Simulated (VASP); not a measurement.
# HfTaN2 (P1) in VASP: single point with PBEsol

Aim: the single point of HfTaN2 with PBEsol.

Program: VASP 6.6.1. These are calculated values, not measurements. Logs are shortened: lines on timing, memory, paths and dates and some standing lists are left out, and cuts for length are marked.

### 1 The cell of the first run

The typed cell holds 4 atoms: a = 5.456 Å, b = 5.502 Å, c = 5.466 Å, α = 32.96°, β = 34.07°, γ = 33.18°.

### 2 Single point, PBEsol (atoms moved at random and the cell strained at random)

File INCAR:

```
SYSTEM = HfTaN2
ALGO = Normal ; EDIFF = 1E-6
ENCUT = 600 ; GGA = PS
GGA_COMPAT = .FALSE. ; ISIF = 2
ISMEAR = 0 ; LASPH = .TRUE.
LCHARG = .TRUE. ; LELF = .TRUE.
LREAL = .FALSE. ; LVHAR = .TRUE.
LWAVE = .FALSE. ; NBANDS = 24
NELM = 120 ; PREC = Accurate
SIGMA = 0.1
```

File KPOINTS:

```
k-points
0
G
  10 10 10
  0 0 0
```

File POSCAR:

```
HfTaN2
1.0
    1.5242848711      0.9575989189      5.1505225696
   -1.6040588237      0.9063862358      5.1843046495
   -0.0842384609     -1.8080807357      5.1574415139
Hf Ta N
1 1 2
Direct
    0.0239287853     -0.0117307420      0.0111627635
    0.4791752827      0.5133513105      0.5085012520
    0.2369928835      0.2776577770      0.2384384073
    0.7584912377      0.7507736734      0.7548987149
```

Potentials or basis: VASP PAW PBE potentials, release 64 (Hf_pv, Ta_pv, N).

Started as:

```console
cat potpaw_PBE.64/Hf_pv/POTCAR potpaw_PBE.64/Ta_pv/POTCAR potpaw_PBE.64/N/POTCAR > POTCAR
mpirun -np 1 vasp_std > vasp.out
```

OUTCAR:

```text
SYSTEM = HfTaN2
   EDIFF = 1E-6
   ENCUT = 600
   GGA = PS
   ISIF = 2
   ISMEAR = 0
   LASPH = .TRUE.
   LREAL = .FALSE.
   NELM = 120
   PREC = Accurate

 ion  position               nearest neighbor table
   1  0.024  0.988  0.011-   4 2.18   3 2.19   4 2.20   4 2.23   3 2.32   3 2.36   2 2.96   2 3.07
                             2 3.16   2 3.23   2 3.25   2 3.28
   2  0.479  0.513  0.509-   4 2.14   3 2.19   4 2.21   4 2.23   3 2.25   3 2.26   1 2.96   1 3.07
                             1 3.16   1 3.23   1 3.25   1 3.28
   3  0.237  0.278  0.238-   2 2.19   1 2.19   2 2.25   2 2.26   1 2.32   1 2.36
   4  0.758  0.751  0.755-   2 2.14   1 2.18   1 2.20   2 2.21   2 2.23   1 2.23

  LATTYP: Found a triclinic cell.
 ALAT       =     3.1289452281
 B/A-ratio  =     1.0225280266
 C/A-ratio  =     1.9857477887
 COS(alpha) =     0.0001071355
 COS(beta)  =     0.4763086039
 COS(gamma) =     0.5168275614

  Lattice vectors:

 A1 = (   3.1283436948,   0.0512126831,  -0.0337820799)
 A2 = (   1.6085233320,   2.7656796546,  -0.0069189443)
 A3 = (   3.0441052339,  -1.7568680526,   5.1236594340)

Analysis of symmetry for initial positions (statically):
=====================================================================
 Subroutine PRICEL returns:
 Original cell was already a primitive cell.

 Routine SETGRP: Setting up the symmetry group for a
 triclinic supercell.

 Subroutine GETGRP returns: Found  1 space group operations
 (whereof  1 operations were pure point group operations)
 out of a pool of  2 trial point group operations.

The static configuration has the point symmetry C_1 .

Analysis of symmetry for dynamics (positions and initial velocities):
=====================================================================
 Subroutine PRICEL returns:
 Original cell was already a primitive cell.

 Routine SETGRP: Setting up the symmetry group for a
 triclinic supercell.

 Subroutine GETGRP returns: Found  1 space group operations
 (whereof  1 operations were pure point group operations)
 out of a pool of  2 trial point group operations.

The dynamic configuration has the point symmetry C_1 .

 Subroutine INISYM returns: Found  1 space group operations
 (whereof  1 operations are pure point group operations),
 and found     1 'primitive' translations

----------------------------------------------------------------------------------------

                                     Primitive cell

[... 94 lines left out ...]
   EDIFF  = 0.1E-05   stopping-criterion for ELM
   LREAL  =      F    real-space projection
   EDIFFG = 0.1E-04   stopping-criterion for IOM
   NSW    =      0    number of steps for IOM
   IBRION =     -1    ionic relax: 0-MD 1-quasi-New 2-CG
   NFREE  =      0    steps in history (QN), initial steepest desc. (CG)
   ISIF   =      2    stress and relaxation
   ISYM   =      2    0-nonsym 1-usesym 2-fastsym
   POTIM  = 0.5000    time-step for ionic-motion
   TEBEG  =    0.0;   TEEND  =   0.0 temperature during run
   PSTRESS=    0.0 pullay stress
   NELECT =      31.0000    total number of electrons
   NUPDOWN=      -1.0000    fix difference up-down
   EMIN   =  10.00;   EMAX   =-10.00  energy-range for DOS
   EFERMI =   0.00;   METHOD = LEGACY
   ISMEAR =     0;   SIGMA  =   0.10  broadening in eV -4-tet -1-fermi 0-gaus
   EFERMI_NEDOS =   21; number of points for ismear=-14 and -15
   IALGO  =     38    algorithm
   IMIX   =      4    mixing-type and parameters
     AMIX     =   0.40;   BMIX     =  1.00
     AMIX_MAG =   1.60;   BMIX_MAG =  1.00
  volume/ion in A,a.u.               =      11.06        74.65
  Fermi-wavevector in a.u.,A,eV,Ry     =   1.453993  2.747648 28.764011  2.114095
  Thomas-Fermi vector in A             =   2.571195
   LORBIT       =      0    0 simple, 1 ext, 2 COOP (PROOUT), +10 PAW based schemes
   GGA     = PS    functional components
   LHFCALC =     F    Hartree Fock is set to
   AEXX    =    0.0000 exact exchange contribution
   IVDW    =     0    specifies the selected vdW correction
   LEPSILON=     F    determine dielectric tensor
   LRPA    =     F    only Hartree local field effects (RPA)
 non-spin polarized calculation
 Gauss-broadening in eV      SIGMA  =   0.10
  energy-cutoff  :      600.00
  volume of cell :       44.25
 maximum number of plane-waves:      1496
 NGX is ok and might be reduce to    48
   NGX = 21   NGY = 21   NGZ = 21

 number of electron      31.0000000 magnetization

 Free energy of the ion-electron system (eV)
  ---------------------------------------------------
  ext. energy  EPLUGINS =         0.00000000
  ---------------------------------------------------
  free energy    TOTEN  =       -46.17031419 eV

  energy without entropy =      -46.16390106  energy(sigma->0) =      -46.16710763

 E-fermi :   8.7112     XC(G=0): -13.2333

 val. band max:        8.7064948340   @ k =  -0.3000   0.3000   0.4000
 cond. band min:       8.7119466384   @ k =   0.2000   0.5000   0.0000
 fundamental gap:      0.0054518044
 Fermi energy:         8.7111579790

 k-point     1 :       0.0000    0.0000    0.0000
  band No.  band energies     occupation
      1     -27.1536      2.00000
      2     -26.8345      2.00000
      3     -26.7756      2.00000
      4     -22.9445      2.00000
      5     -22.4698      2.00000
      6     -22.4430      2.00000
[... 637 lines left out ...]
     23      14.3384      0.00000
     24      16.3684      0.00000

 [... further k-points ...]

------------------------ aborting loop because EDIFF is reached ----------------------------------------

  FORCE on cell =-STRESS in cart. coord.  units (eV):
  Direction    XX          YY          ZZ          XY          YZ          ZX
  --------------------------------------------------------------------------------------
  -------------------------------------------------------------------------------------
  Total       -0.3638895     -1.1425295     -1.5075203     -0.6658922     -0.1668091      0.9850186
  in kB      -13.1759119    -41.3693415    -54.5851316    -24.1109928     -6.0399178     35.6661006
  external PRESSURE =     -36.3767950 kB  Pullay stress =       0.0000000 kB

 VOLUME and BASIS-vectors are now :
 -----------------------------------------------------------------------------
  energy-cutoff  :      600.00
  volume of cell :       44.25
      direct lattice vectors                 reciprocal lattice vectors
     1.524284871  0.957598919  5.150522570     0.317485294  0.177093155  0.067270408
    -1.604058824  0.906386236  5.184304649    -0.322074044  0.187469994  0.060462123
    -0.084238461 -1.808080736  5.157441514     0.006692231 -0.365302030  0.065937380

 POSITION                                       TOTAL-FORCE (eV/Angst)
 -----------------------------------------------------------------------------------
     -1.54971      0.89848      5.30431        -0.623640      0.292754     -0.761462
     -0.13588      0.00474      7.75194         0.288120      0.475501      0.565532
     -0.10422      0.04749      3.88983         0.687764     -0.605169      0.385061
     -0.11172      0.04190     11.69221        -0.352243     -0.163086     -0.189131
 -----------------------------------------------------------------------------------
    total drift:                                0.000055      0.000014     -0.000072

  FREE ENERGIE OF THE ION-ELECTRON SYSTEM (eV)
  ---------------------------------------------------
  free  energy   TOTEN  =       -46.1703141939 eV

  energy  without entropy=      -46.1639010631  energy(sigma->0) =      -46.16710763
```

OSZICAR:

```text
N       E                     dE             d eps       ncg     rms          rms(c)
DAV:   1     0.208941731155E+03    0.20894E+03   -0.17824E+04 24192   0.145E+03
DAV:   2    -0.402314542008E+02   -0.24917E+03   -0.23646E+03 29448   0.395E+02
DAV:   3    -0.516230579164E+02   -0.11392E+02   -0.11215E+02 31752   0.779E+01
DAV:   4    -0.517507973585E+02   -0.12774E+00   -0.12753E+00 27304   0.876E+00
DAV:   5    -0.517524874074E+02   -0.16900E-02   -0.16897E-02 32960   0.837E-01    0.592E+01
DAV:   6    -0.464695825796E+02    0.52829E+01   -0.21770E+01 29976   0.300E+01    0.395E+01
DAV:   7    -0.463412852440E+02    0.12830E+00   -0.24155E+00 30472   0.102E+01    0.238E+01
DAV:   8    -0.462875436129E+02    0.53742E-01   -0.11197E+00 29296   0.766E+00    0.572E+00
DAV:   9    -0.461718110664E+02    0.11573E+00   -0.25354E-01 29808   0.346E+00    0.118E+00
DAV:  10    -0.461709032326E+02    0.90783E-03   -0.20165E-02 27696   0.895E-01    0.145E+00
DAV:  11    -0.461703407578E+02    0.56247E-03   -0.21914E-03 30792   0.308E-01    0.212E-01
DAV:  12    -0.461703219354E+02    0.18822E-04   -0.28228E-04 27528   0.117E-01    0.604E-02
DAV:  13    -0.461703143437E+02    0.75917E-05   -0.29460E-05 30976   0.387E-02    0.289E-02
DAV:  14    -0.461703141939E+02    0.14977E-06   -0.21160E-06 20264   0.120E-02
   1 F= -.46170314E+02 E0= -.46167108E+02  d E =-.641313E-02
```

stdout:

```text
POSCAR found type information on POSCAR HfTaN
 POSCAR found :  3 types and       4 ions
 scaLAPACK will be used
 -----------------------------------------------------------------------------
|                                                                             |
|                                                                             |
|     You enforced a specific xc type in the INCAR file but a different       |
|     I HOPE YOU KNOW WHAT YOU ARE DOING!                                     |
|                                                                             |
 -----------------------------------------------------------------------------

 LDA part: xc-table for (Slater+PW92), standard interpolation
 POSCAR, INCAR and KPOINTS ok, starting setup
 FFT: planning ... GRIDC
 FFT: planning ... GRID_SOFT
 FFT: planning ... GRID
 WAVECAR not read
 entering main loop
```

It took 48 min on 1 thread of Intel Xeon 8259CL, shared host; peak memory 0.87 GiB.

Results:

```
Free energy            : -46.1703 eV
Pressure               : -3.6 GPa
Largest force          : 1.027 eV/Å
Band gap on the k mesh : zero (an odd number of electrons rules out a gap without spin polarisation)
```

Forces on the atoms (eV/Å):
```
Hf  -0.624  0.293 -0.761
Ta   0.288  0.476  0.566
N    0.688 -0.605  0.385
N   -0.352 -0.163 -0.189
```

Caveat: the cell differs from its parent crystal (atoms moved at random and the cell strained at random); the cell stands under tension; the PAW data sets were made with another functional, which shifts forces and pressure a little; spin-orbit coupling is left out, which moves the levels of the heavy elements; an odd number of electrons without spin polarisation forces a metal; a magnetic or distorted state may lie lower.
